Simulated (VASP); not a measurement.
# KMgH3 (Amm2) in VASP: a series of runs

Runs on KMgH3. Level: LDA. Tasks: single point.

Program: VASP 6.6.1. These are calculated values, not measurements. Logs are shortened: lines on timing, memory, paths and dates and some standing lists are left out, and cuts for length are marked.

## Step 1: The cell of the first run

Symmetry: Amm2, No. 38, orthorhombic system. Conventional cell: a = 4.025 Å, b = 5.692 Å, c = 5.692 Å, α = 90.00°, β = 90.00°, γ = 90.00°. Around K (site symmetry mm2) lie 12 H at 2.85 Å. Around Mg (site symmetry mm2) lie 4 H at 1.87 to 2.02 Å. Around H (site symmetry mm2) lie 2 Mg at 2.02 Å. H (site symmetry m) has 1 Mg at 1.87 Å as nearest neighbours.

## Step 2: Single point, LDA (atom 2 (Mg) moved by (-0.150, -0.150) A along y and z)

File INCAR:

```
SYSTEM = KMgH3
ALGO = Normal
EDIFF = 1E-6
ENCUT = 520
ISIF = 2
ISMEAR = 0
LASPH = .TRUE.
LCHARG = .FALSE.
LREAL = .FALSE.
LWAVE = .FALSE.
NBANDS = 15
NELM = 100
PREC = Accurate
SIGMA = 0.05
```

File KPOINTS:

```
k-points
0
G
  8 8 8
  0 0 0
```

File POSCAR:

```
KMgH3
1.0
    4.0250000000      0.0000000000      0.0000000000
    0.0000000000      4.0250000000      0.0000000000
    0.0000000000      0.0000000000      4.0250000000
K Mg H
1 1 3
Direct
    0.0000000000      0.0000000000      0.0000000000
    0.5000000000      0.4627329193      0.4627329193
    0.0000000000      0.5000000000      0.5000000000
    0.5000000000      0.0000000000      0.5000000000
    0.5000000000      0.5000000000      0.0000000000
```

Potentials or basis: VASP PAW LDA potentials, release 64 (K_sv, Mg, H).

Run with:

```console
$ cat potpaw_LDA.64/K_sv/POTCAR potpaw_LDA.64/Mg/POTCAR potpaw_LDA.64/H/POTCAR > POTCAR
$ mpirun -np 1 vasp_std > vasp.out
```

OUTCAR:

```text
SYSTEM = KMgH3
   EDIFF = 1E-6
   ENCUT = 520
   ISIF = 2
   ISMEAR = 0
   LASPH = .TRUE.
   LREAL = .FALSE.
   NELM = 100
   PREC = Accurate

 ion  position               nearest neighbor table
   1  0.000  0.000  0.000-   2 3.31   2 3.31   2 3.49   2 3.49   2 3.49   2 3.49   2 3.66   2 3.66

   2  0.500  0.463  0.463-   4 1.87   5 1.87   3 2.02   3 2.02   4 2.17   5 2.17   1 3.31   1 3.31
                             1 3.49   1 3.49   1 3.49   1 3.49   1 3.66   1 3.66
   3  0.000  0.500  0.500-   2 2.02   2 2.02
   4  0.500  0.000  0.500-   2 1.87   2 2.17
   5  0.500  0.500  0.000-   2 1.87   2 2.17

  LATTYP: Found a simple cubic cell.
 ALAT       =     4.0250000000

  Lattice vectors:

 A1 = (   4.0250000000,   0.0000000000,   0.0000000000)
 A2 = (   0.0000000000,   4.0250000000,   0.0000000000)
 A3 = (   0.0000000000,   0.0000000000,   4.0250000000)

Analysis of symmetry for initial positions (statically):
=====================================================================
 Subroutine PRICEL returns:
 Original cell was already a primitive cell.

 Routine SETGRP: Setting up the symmetry group for a
 simple cubic supercell.

 Subroutine GETGRP returns: Found  4 space group operations
 (whereof  4 operations were pure point group operations)
 out of a pool of 48 trial point group operations.

The static configuration has the point symmetry C_2v.

Analysis of symmetry for dynamics (positions and initial velocities):
=====================================================================
 Subroutine PRICEL returns:
 Original cell was already a primitive cell.

 Routine SETGRP: Setting up the symmetry group for a
 simple cubic supercell.

 Subroutine GETGRP returns: Found  4 space group operations
 (whereof  4 operations were pure point group operations)
 out of a pool of 48 trial point group operations.

The dynamic configuration has the point symmetry C_2v.

 Subroutine INISYM returns: Found  4 space group operations
 (whereof  4 operations are pure point group operations),
 and found     1 'primitive' translations

----------------------------------------------------------------------------------------

                                     Primitive cell

  volume of cell :      65.2075

  direct lattice vectors                    reciprocal lattice vectors
     4.025000000  0.000000000  0.000000000     0.248447205  0.000000000  0.000000000
[... 108 lines left out ...]
   EFERMI_NEDOS =   21; number of points for ismear=-14 and -15
   IALGO  =     38    algorithm
   IMIX   =      4    mixing-type and parameters
     AMIX     =   0.40;   BMIX     =  1.00
     AMIX_MAG =   1.60;   BMIX_MAG =  1.00
  volume/ion in A,a.u.               =      13.04        88.01
  Fermi-wavevector in a.u.,A,eV,Ry     =   0.980283  1.852467 13.074593  0.960955
  Thomas-Fermi vector in A             =   2.111202
   LORBIT       =      0    0 simple, 1 ext, 2 COOP (PROOUT), +10 PAW based schemes
   GGA     = CA    functional components
   LHFCALC =     F    Hartree Fock is set to
   AEXX    =    0.0000 exact exchange contribution
   IVDW    =     0    specifies the selected vdW correction
   LEPSILON=     F    determine dielectric tensor
   LRPA    =     F    only Hartree local field effects (RPA)
 non-spin polarized calculation
 Gauss-broadening in eV      SIGMA  =   0.05
  energy-cutoff  :      520.00
  volume of cell :       65.21
 maximum number of plane-waves:      1791
 NGX is ok and might be reduce to    30
   NGX = 15   NGY = 15   NGZ = 15

 number of electron      13.9999997 magnetization

 Free energy of the ion-electron system (eV)
  ---------------------------------------------------
  ext. energy  EPLUGINS =         0.00000000
  ---------------------------------------------------
  free energy    TOTEN  =       -14.99083335 eV

  energy without entropy =      -14.99083335  energy(sigma->0) =      -14.99083335

 E-fermi :  -0.0646     XC(G=0):  -8.8059

 val. band max:       -0.2892983241   @ k =   0.0000   0.5000   0.0000
 cond. band min:       1.8063548882   @ k =   0.5000   0.5000   0.5000
 fundamental gap:      2.0956532122
 Fermi energy:        -0.0646449042

 k-point     1 :       0.0000    0.0000    0.0000
  band No.  band energies     occupation
      1     -29.0300      2.00000
      2     -12.7324      2.00000
      3     -12.7313      2.00000
      4     -12.7227      2.00000
      5      -5.9095      2.00000
      6      -0.8220      2.00000
      7      -0.7767      2.00000
      8       5.2070      0.00000
      9       5.2507      0.00000
     10       5.2530      0.00000
     11       7.5311      0.00000
     12       7.5318      0.00000
     13       8.4224      0.00000
     14       8.4635      0.00000
[... 401 lines left out ...]
      2     -12.8546      2.00000
      3     -12.8281      2.00000
      4     -12.7058      2.00000
      5      -4.8253      2.00000
      6      -1.6780      2.00000
      7      -1.2687      2.00000
      8       4.3730      0.00000
      9       5.1877      0.00000
     10       5.3312      0.00000
     11       7.1000      0.00000
     12       7.7117      0.00000
     13       7.9668      0.00000
     14       8.6740      0.00000
     15       9.3922      0.00000

 [... further k-points ...]

------------------------ aborting loop because EDIFF is reached ----------------------------------------

  FORCE on cell =-STRESS in cart. coord.  units (eV):
  Direction    XX          YY          ZZ          XY          YZ          ZX
  --------------------------------------------------------------------------------------
  -------------------------------------------------------------------------------------
  Total       -1.2999850     -0.9077625     -0.9077625      0.0000000     -0.0403513      0.0000000
  in kB      -31.9412043    -22.3041245    -22.3041245      0.0000000     -0.9914490      0.0000000
  external PRESSURE =     -25.5164844 kB  Pullay stress =       0.0000000 kB

 VOLUME and BASIS-vectors are now :
 -----------------------------------------------------------------------------
  energy-cutoff  :      520.00
  volume of cell :       65.21
      direct lattice vectors                 reciprocal lattice vectors
     4.025000000  0.000000000  0.000000000     0.248447205  0.000000000  0.000000000
     0.000000000  4.025000000  0.000000000     0.000000000  0.248447205  0.000000000
     0.000000000  0.000000000  4.025000000     0.000000000  0.000000000  0.248447205

 POSITION                                       TOTAL-FORCE (eV/Angst)
 -----------------------------------------------------------------------------------
      0.00000      0.00000      0.00000        -0.000000     -0.161302     -0.161302
      2.01250      1.86250      1.86250        -0.000000      0.657862      0.657862
      0.00000      2.01250      2.01250        -0.000000     -0.076273     -0.076273
      2.01250      0.00000      2.01250         0.000000     -0.361791     -0.058495
      2.01250      2.01250      0.00000        -0.000000     -0.058495     -0.361791
 -----------------------------------------------------------------------------------
    total drift:                                0.000000     -0.000169     -0.000169

  FREE ENERGIE OF THE ION-ELECTRON SYSTEM (eV)
  ---------------------------------------------------
  free  energy   TOTEN  =       -14.9908333518 eV

  energy  without entropy=      -14.9908333518  energy(sigma->0) =      -14.99083335
```

stdout:

```text
POSCAR found type information on POSCAR K MgH
 POSCAR found :  3 types and       5 ions
 scaLAPACK will be used
 LDA part: xc-table for (Slater(with rela. corr.)+CA(PZ))
 , standard interpolation
 POSCAR, INCAR and KPOINTS ok, starting setup
 FFT: planning ... GRIDC
 FFT: planning ... GRID_SOFT
 FFT: planning ... GRID
 WAVECAR not read
 entering main loop
```

It took 33 s on 1 thread of Intel Xeon 6975P-C (Granite Rapids), shared host; peak memory 0.23 GiB.

Results:

- Free energy: -14.9908 eV
- Pressure: -2.6 GPa
- Largest force: 0.930 eV/Å
- Band gap on the k mesh: 2.10 eV, indirect (least direct gap 4.23 eV)

Forces in eV/Å, atoms in the order of the input:
```
K    0.000 -0.161 -0.161
Mg   0.000  0.658  0.658
H    0.000 -0.076 -0.076
H    0.000 -0.362 -0.058
H    0.000 -0.058 -0.362
```

Stress tensor (GPa, compression positive):
```
-3.19  0.00  0.00
 0.00 -2.23 -0.10
 0.00 -0.10 -2.23
```

## Step 3: Single point, LDA (atom 2 (Mg) moved by (-0.300, -0.150) A along y and z)

File INCAR:

```
ALGO     = Fast           # electronic algorithm
EDIFF    = 1E-6           # SCF threshold, eV
ENCUT    = 520            # plane-wave cutoff, eV
GGA      = CA             # functional
ISIF     = 2              # what is computed and relaxed
ISMEAR   = 0              # smearing method
LASPH    = True           # aspherical terms in the spheres
LCHARG   = False          # write CHGCAR
LREAL    = False          # projectors in reciprocal space
LWAVE    = False          # write WAVECAR
NBANDS   = 15             # bands
NELM     = 100            # most SCF steps
PREC     = Accurate       # precision mode
SIGMA    = 0.05           # smearing width, eV
```

File KPOINTS:

```
k-points
0
Gamma
  8 8 8
```

POSCAR, as its differences from that of step 2:

```diff
@@ -9,3 +9,3 @@
     0.0000000000      0.0000000000      0.0000000000
-    0.5000000000      0.4627329193      0.4627329193
+    0.5000000000      0.4254658385      0.4627329193
     0.0000000000      0.5000000000      0.5000000000
```

Potentials or basis: VASP PAW LDA potentials, release 64 (K_sv, Mg, H).

Run with:

```console
$ cat potpaw_LDA.64/K_sv/POTCAR potpaw_LDA.64/Mg/POTCAR potpaw_LDA.64/H/POTCAR > POTCAR
$ mpirun -np 1 vasp_std > vasp.out
```

Wall time 81 s (1 thread of Intel Xeon 6975P-C (Granite Rapids), shared host); peak memory 0.28 GiB.

Results (log left out):

- Free energy: -14.8234 eV
- Pressure: -1.6 GPa
- Largest force: 1.752 eV/Å
- Band gap on the k mesh: 2.10 eV, indirect (least direct gap 4.25 eV)

Forces in eV/Å, atoms in the order of the input:
```
K    0.000 -0.323 -0.171
Mg   0.000  1.663  0.553
H    0.000 -0.168 -0.078
H    0.000 -1.036  0.003
H    0.000 -0.136 -0.307
```

Stress tensor (GPa, compression positive):
```
-3.14  0.00  0.00
 0.00  0.75 -0.28
 0.00 -0.28 -2.26
```

Levels at points of the mesh, in eV from the valence-band top:
```csv
k point,band 3,band 4,band 5,band 6,band 7,band 8,band 9,band 10,band 11,band 12
"(0.00, 0.00, 0.00)",-12.54,-12.52,-5.67,-0.67,-0.51,5.44,5.49,5.62,7.72,7.72
"(0.50, 0.00, 0.00)",-12.52,-12.50,-3.99,-2.88,-0.16,4.97,5.09,5.38,7.16,8.17
"(0.00, 0.50, 0.00)",-12.52,-12.52,-3.95,-3.01,0.00,5.00,5.04,5.37,7.00,8.58
"(0.00, 0.00, 0.50)",-12.52,-12.50,-3.98,-2.92,-0.12,4.95,5.10,5.37,7.12,8.28
"(0.50, 0.50, 0.00)",-12.72,-12.50,-3.05,-2.13,-1.98,3.13,5.92,6.36,6.52,7.87
"(0.00, 0.50, 0.50)",-12.72,-12.50,-3.02,-2.13,-2.02,3.10,6.08,6.31,6.51,7.78
"(0.50, 0.00, 0.50)",-12.73,-12.48,-3.14,-2.03,-1.99,3.22,5.60,6.46,6.49,8.09
"(0.50, 0.50, 0.50)",-12.69,-12.67,-2.33,-2.20,-2.15,2.10,5.20,5.23,5.33,9.81
```

Caveat: forces of over 1 eV/Å show positions far from the minimum, so gaps and moduli don't describe the material at rest.
